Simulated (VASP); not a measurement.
# Li (Im-3m) in VASP: notebook

Runs on Li. Level: PBE. Tasks: single point.

All numbers are computed with VASP 6.6.1; they aren't measurements. Logs are shortened: lines on timing, memory, paths and dates and some standing lists are left out, and cuts for length are marked.

### Step 1. The crystal as given

Symmetry: Im-3m, No. 229, cubic system. Conventional cell: a = 3.500 Å, b = 3.500 Å, c = 3.500 Å, α = 90.00°, β = 90.00°, γ = 90.00°. Li (site symmetry m-3m) has 8 Li at 3.03 Å as nearest neighbours.

### Step 2. Single point, PBE (volume scaled by 1.01)

File INCAR:

```
PREC = Accurate ; ENCUT = 520
EDIFF = 1E-7 ; ISMEAR = -1
SIGMA = 0.08 ; LREAL = False
LASPH = True ; NELM = 80
ALGO = Normal ; ISIF = 2
LWAVE = False ; LCHARG = True
GGA = PE ; LELF = True
LVHAR = True ; NBANDS = 8
```

File KPOINTS:

```
Automatic mesh
0
Gamma
  15 15 15
```

File POSCAR:

```
Li
1.0
   -1.7558139962      1.7558139962      1.7558139962
    1.7558139962     -1.7558139962      1.7558139962
    1.7558139962      1.7558139962     -1.7558139962
Li
1
Direct
    0.0000000000      0.0000000000      0.0000000000
```

Potentials or basis: VASP PAW PBE potentials, release 64 (Li_sv).

Run with:

```sh
$ cat potpaw_PBE.64/Li_sv/POTCAR > POTCAR
$ mpirun -np 1 vasp_std > vasp.out
```

OUTCAR:

```text
PREC = Accurate
   ENCUT = 520
   EDIFF = 1E-7
   ISMEAR = -1
   LREAL = False
   LASPH = True
   NELM = 80
   ISIF = 2
   GGA = PE

 ion  position               nearest neighbor table
   1  0.000  0.000  0.000-

  LATTYP: Found a body centered cubic cell.
 ALAT       =     3.5116279924

  Lattice vectors:

 A1 = (  -1.7558139962,   1.7558139962,   1.7558139962)
 A2 = (   1.7558139962,  -1.7558139962,   1.7558139962)
 A3 = (   1.7558139962,   1.7558139962,  -1.7558139962)

Analysis of symmetry for initial positions (statically):
=====================================================================
 Subroutine PRICEL returns:
 Original cell was already a primitive cell.

 Routine SETGRP: Setting up the symmetry group for a
 body centered cubic supercell.

 Subroutine GETGRP returns: Found 48 space group operations
 (whereof 48 operations were pure point group operations)
 out of a pool of 48 trial point group operations.

The static configuration has the point symmetry O_h .

Analysis of symmetry for dynamics (positions and initial velocities):
=====================================================================
 Subroutine PRICEL returns:
 Original cell was already a primitive cell.

 Routine SETGRP: Setting up the symmetry group for a
 body centered cubic supercell.

 Subroutine GETGRP returns: Found 48 space group operations
 (whereof 48 operations were pure point group operations)
 out of a pool of 48 trial point group operations.

The dynamic configuration has the point symmetry O_h .

 Subroutine INISYM returns: Found 48 space group operations
 (whereof 48 operations are pure point group operations),
 and found     1 'primitive' translations

----------------------------------------------------------------------------------------

                                     Primitive cell

  volume of cell :      21.6519

  direct lattice vectors                    reciprocal lattice vectors
    -1.755813996  1.755813996  1.755813996     0.000000000  0.284768205  0.284768205
     1.755813996 -1.755813996  1.755813996     0.284768205  0.000000000  0.284768205
     1.755813996  1.755813996 -1.755813996     0.284768205  0.284768205  0.000000000

  length of vectors
     3.041159050  3.041159050  3.041159050     0.402723058  0.402723058  0.402723058

[... 72 lines left out ...]
   ISPIN  =      1    spin polarized calculation?
   LNONCOLLINEAR =      F non collinear calculations
   LSORBIT =      F    spin-orbit coupling
   LASPH  =      T    aspherical Exc in radial PAW
   ENCUT  =  520.0 eV  38.22 Ry    6.18 a.u.   5.65  5.65  5.65*2*pi/ulx,y,z
   NELM   =     80;   NELMIN=  2; NELMDL= -5     # of ELM steps
   EDIFF  = 0.1E-06   stopping-criterion for ELM
   LREAL  =      F    real-space projection
   EDIFFG = 0.1E-05   stopping-criterion for IOM
   NSW    =      0    number of steps for IOM
   IBRION =     -1    ionic relax: 0-MD 1-quasi-New 2-CG
   NFREE  =      0    steps in history (QN), initial steepest desc. (CG)
   ISIF   =      2    stress and relaxation
   ISYM   =      2    0-nonsym 1-usesym 2-fastsym
   POTIM  = 0.5000    time-step for ionic-motion
   TEBEG  =    0.0;   TEEND  =   0.0 temperature during run
   PSTRESS=    0.0 pullay stress
   NELECT =       3.0000    total number of electrons
   NUPDOWN=      -1.0000    fix difference up-down
   EMIN   =  10.00;   EMAX   =-10.00  energy-range for DOS
   EFERMI =   0.00;   METHOD = LEGACY
   ISMEAR =    -1;   SIGMA  =   0.08  broadening in eV -4-tet -1-fermi 0-gaus
   EFERMI_NEDOS =   21; number of points for ismear=-14 and -15
   IALGO  =     38    algorithm
   IMIX   =      4    mixing-type and parameters
     AMIX     =   0.40;   BMIX     =  1.00
     AMIX_MAG =   1.60;   BMIX_MAG =  1.00
  volume/ion in A,a.u.               =      21.65       146.11
  Fermi-wavevector in a.u.,A,eV,Ry     =   0.847130  1.600844  9.763939  0.717629
  Thomas-Fermi vector in A             =   1.962587
   LORBIT       =      0    0 simple, 1 ext, 2 COOP (PROOUT), +10 PAW based schemes
   GGA     = PE    functional components
   LHFCALC =     F    Hartree Fock is set to
   AEXX    =    0.0000 exact exchange contribution
   IVDW    =     0    specifies the selected vdW correction
   LEPSILON=     F    determine dielectric tensor
   LRPA    =     F    only Hartree local field effects (RPA)
 non-spin polarized calculation
  energy-cutoff  :      520.00
  volume of cell :       21.65
 maximum number of plane-waves:       603
   NGX = 11   NGY = 11   NGZ = 11

 number of electron       2.9999992 magnetization

 Free energy of the ion-electron system (eV)
  ---------------------------------------------------
  ext. energy  EPLUGINS =         0.00000000
  ---------------------------------------------------
  free energy    TOTEN  =        -1.90568500 eV

  energy without entropy =       -1.89461073  energy(sigma->0) =       -1.90014787

 E-fermi :   0.4738     XC(G=0):  -6.8857

 val. band max:        0.4094770814   @ k =  -0.3333   0.3333   0.2667
 cond. band min:       0.4914695120   @ k =   0.2000   0.2000   0.1333
 fundamental gap:      0.0819924306
 Fermi energy:         0.4738263325

 k-point     1 :       0.0000    0.0000    0.0000
  band No.  band energies     occupation
      1     -46.1977      2.00000
      2      -3.0270      2.00000
      3      14.3760      0.00000
      4      14.3760      0.00000
      5      14.3761      0.00000
      6      19.0148      0.00000
      7      19.0148      0.00000
      8      19.0148      0.00000
[... 243 lines left out ...]
 k-point    24 :       0.4000    0.2000    0.0000
  band No.  band energies     occupation
      1     -46.1816      2.00000
      2       1.4249      0.00001
      3       3.5349      0.00000
      4       7.4130      0.00000
      5      10.6692      0.00000
      6      16.9324      0.00000
      7      18.6027      0.00000
      8      20.7396      0.00000

 [... further k-points ...]
[... 5 lines left out ...]
  --------------------------------------------------------------------------------------
  -------------------------------------------------------------------------------------
  Total       -0.1186248     -0.1186248     -0.1186248      0.0000000     -0.0000000     -0.0000000
  in kB       -8.7778975     -8.7778975     -8.7778975      0.0000000     -0.0000000     -0.0000000
  external PRESSURE =      -8.7778975 kB  Pullay stress =       0.0000000 kB

 VOLUME and BASIS-vectors are now :
 -----------------------------------------------------------------------------
  energy-cutoff  :      520.00
  volume of cell :       21.65
      direct lattice vectors                 reciprocal lattice vectors
    -1.755813996  1.755813996  1.755813996     0.000000000  0.284768205  0.284768205
     1.755813996 -1.755813996  1.755813996     0.284768205  0.000000000  0.284768205
     1.755813996  1.755813996 -1.755813996     0.284768205  0.284768205  0.000000000

 POSITION                                       TOTAL-FORCE (eV/Angst)
 -----------------------------------------------------------------------------------
      0.00000      0.00000      0.00000        -0.000000     -0.000000     -0.000000
 -----------------------------------------------------------------------------------
    total drift:                               -0.000000      0.000000     -0.000000

  FREE ENERGIE OF THE ION-ELECTRON SYSTEM (eV)
  ---------------------------------------------------
  free  energy   TOTEN  =        -1.9056850045 eV

  energy  without entropy=       -1.8946107270  energy(sigma->0) =       -1.90014787
```

OSZICAR:

```text
N       E                     dE             d eps       ncg     rms          rms(c)
DAV:   1    -0.106206823722E+00   -0.10621E+00   -0.72100E+02  1928   0.266E+02
DAV:   2    -0.187590271074E+01   -0.17697E+01   -0.17094E+01  2856   0.341E+01
DAV:   3    -0.190712763010E+01   -0.31225E-01   -0.31193E-01  2136   0.331E+00
DAV:   4    -0.190744157669E+01   -0.31395E-03   -0.31394E-03  2896   0.321E-01
DAV:   5    -0.190744258874E+01   -0.10120E-05   -0.10121E-05  2288   0.144E-02    0.254E-01
DAV:   6    -0.190627677155E+01    0.11658E-02   -0.27527E-04  3096   0.701E-02    0.144E-01
DAV:   7    -0.190568796400E+01    0.58881E-03   -0.64191E-04  3080   0.101E-01    0.266E-02
DAV:   8    -0.190568833533E+01   -0.37132E-06   -0.69784E-06  2176   0.187E-02    0.158E-03
DAV:   9    -0.190568603954E+01    0.22958E-05   -0.35483E-07  3112   0.530E-03    0.354E-04
DAV:  10    -0.190568509622E+01    0.94333E-06   -0.21178E-08  1328   0.112E-03    0.115E-04
DAV:  11    -0.190568500450E+01    0.91721E-07   -0.57068E-09  1056   0.579E-04
   1 F= -.19056850E+01 E0= -.19001479E+01  d E =-.110743E-01
```

It used 9.8 s of CPU time on 1 thread of Intel Xeon 6975P-C, with other jobs on the host, which was overloaded at the time.

What came out:

| Property | Result |
| --- | --- |
| Free energy | -1.9057 eV |
| Band gap on the k mesh | none (metal or under the smearing width) |

Caveat: the cutoff is under 1.25 times the usual one of these potentials, so pressure, stress and relaxed cells hold a basis-set (Pulay) error.

### Step 3. Single point, PBE (volume scaled by 0.99)

File INCAR:

```
PREC = Accurate
ENCUT = 520
EDIFF = 1E-6
ISMEAR = -1
SIGMA = 0.08
LREAL = False
LASPH = True
NELM = 80
ALGO = Normal
ISIF = 2
LWAVE = False
LCHARG = False
GGA = PE
NBANDS = 8
```

File KPOINTS:

```
regular mesh
0
Gamma
  15 15 15
```

File POSCAR:

```
Li
1.0
   -1.7441471135      1.7441471135      1.7441471135
    1.7441471135     -1.7441471135      1.7441471135
    1.7441471135      1.7441471135     -1.7441471135
Li
1
Direct
    0.0000000000      0.0000000000      0.0000000000
```

Potentials or basis: VASP PAW PBE potentials, release 64 (Li_sv).

Run with:

```sh
$ cat potpaw_PBE.64/Li_sv/POTCAR > POTCAR
$ mpirun -np 1 vasp_std > vasp.out
```

OUTCAR:

```text
PREC = Accurate
   ENCUT = 520
   EDIFF = 1E-6
   ISMEAR = -1
   LREAL = False
   LASPH = True
   NELM = 80
   ISIF = 2
   GGA = PE

 ion  position               nearest neighbor table
   1  0.000  0.000  0.000-

  LATTYP: Found a body centered cubic cell.
 ALAT       =     3.4882942270

  Lattice vectors:

 A1 = (  -1.7441471135,   1.7441471135,   1.7441471135)
 A2 = (   1.7441471135,  -1.7441471135,   1.7441471135)
[... 434 lines left out ...]
 k-point    24 :       0.4000    0.2000    0.0000
  band No.  band energies     occupation
      1     -46.0904      2.00000
      2       1.4838      0.00001
      3       3.6382      0.00000
      4       7.5771      0.00000
      5      10.8676      0.00000
      6      17.2152      0.00000
      7      18.9045      0.00000
      8      21.0600      0.00000

 [... further k-points ...]
[... 5 lines left out ...]
  --------------------------------------------------------------------------------------
  -------------------------------------------------------------------------------------
  Total       -0.0860696     -0.0860696     -0.0860696     -0.0000000      0.0000000     -0.0000000
  in kB       -6.4975724     -6.4975724     -6.4975724     -0.0000000      0.0000000     -0.0000000
  external PRESSURE =      -6.4975724 kB  Pullay stress =       0.0000000 kB

 VOLUME and BASIS-vectors are now :
 -----------------------------------------------------------------------------
  energy-cutoff  :      520.00
  volume of cell :       21.22
      direct lattice vectors                 reciprocal lattice vectors
    -1.744147113  1.744147113  1.744147113     0.000000000  0.286673066  0.286673066
     1.744147113 -1.744147113  1.744147113     0.286673066  0.000000000  0.286673066
     1.744147113  1.744147113 -1.744147113     0.286673066  0.286673066  0.000000000

 POSITION                                       TOTAL-FORCE (eV/Angst)
 -----------------------------------------------------------------------------------
      0.00000      0.00000      0.00000         0.000000     -0.000000     -0.000000
 -----------------------------------------------------------------------------------
    total drift:                                0.000000      0.000000     -0.000000

  FREE ENERGIE OF THE ION-ELECTRON SYSTEM (eV)
  ---------------------------------------------------
  free  energy   TOTEN  =        -1.9074679749 eV

  energy  without entropy=       -1.8964578444  energy(sigma->0) =       -1.90196291
```

stdout:

```text
POSCAR found type information on POSCAR Li
 POSCAR found :  1 types and       1 ions
 scaLAPACK will be used
 LDA part: xc-table for (Slater+PW92), standard interpolation
 POSCAR, INCAR and KPOINTS ok, starting setup
 FFT: planning ... GRIDC
 FFT: planning ... GRID_SOFT
 FFT: planning ... GRID
 WAVECAR not read
 entering main loop
```

It used 6.6 s of CPU time on 1 thread of Intel Xeon 6975P-C, with other jobs on the host, which was overloaded at the time.

What came out:

```yaml
Free_energy: -1.9075 eV
Band_gap_on_the_k_mesh: none (metal or under the smearing width)
```

Caveat: the cutoff is under 1.25 times the usual one of these potentials, so pressure, stress and relaxed cells hold a basis-set (Pulay) error.

### Step 4. Single point, PBE

File INCAR:

```
  ALGO = Normal
  EDIFF = 1E-6
  ENCUT = 520
  GGA = PE
  ISIF = 2
  ISMEAR = -1
  LASPH = True
  LCHARG = True
  LELF = True
  LREAL = False
  LVHAR = True
  LWAVE = False
  NBANDS = 8
  NELM = 100
  PREC = Accurate
  SIGMA = 0.08
```

File KPOINTS:

```
k-points
0
Gamma
  15 15 15
```

File POSCAR:

```
Li
1.0
   -1.7500000000      1.7500000000      1.7500000000
    1.7500000000     -1.7500000000      1.7500000000
    1.7500000000      1.7500000000     -1.7500000000
Li
1
Direct
    0.0000000000      0.0000000000      0.0000000000
```

Run with:

```sh
$ cat potpaw_PBE.64/Li_sv/POTCAR > POTCAR
$ mpirun -np 1 vasp_std > vasp.out
```

It took 11 s on 1 thread of Intel Xeon 6975P-C, shared host; peak memory 0.13 GiB.

It converged, with:

```yaml
Free_energy: -1.9067 eV
Band_gap_on_the_k_mesh: none (metal or under the smearing width)
```

Levels at points of the mesh, in eV from the Fermi level:
| k point | band 1 | band 2 | band 3 | band 4 | band 5 | band 6 |
| --- | --- | --- | --- | --- | --- | --- |
| (0.00, 0.00, 0.00) | -46.65 | -3.51 | 14.00 | 14.00 | 14.00 | 18.66 |

Caveat: the cutoff is under 1.25 times the usual one of these potentials, so pressure, stress and relaxed cells hold a basis-set (Pulay) error.

### Step 5. Overview

```tsv
cell	gap on the mesh (eV)
volume scaled by 1.01	none
volume scaled by 0.99	none
as given	none
```

Alike in all rows: task single point; level PBE; potentials or basis VASP PAW PBE potentials, release 64 (Li_sv); no spin polarisation; k mesh 15 × 15 × 15; cutoff (eV) 520; smearing fermi-dirac 0.08 eV.

Caveats: the cutoff is under 1.25 times the usual one of these potentials, so pressure, stress and relaxed cells hold a basis-set (Pulay) error.

Absolute energies hang on the potentials; compare differences alone.
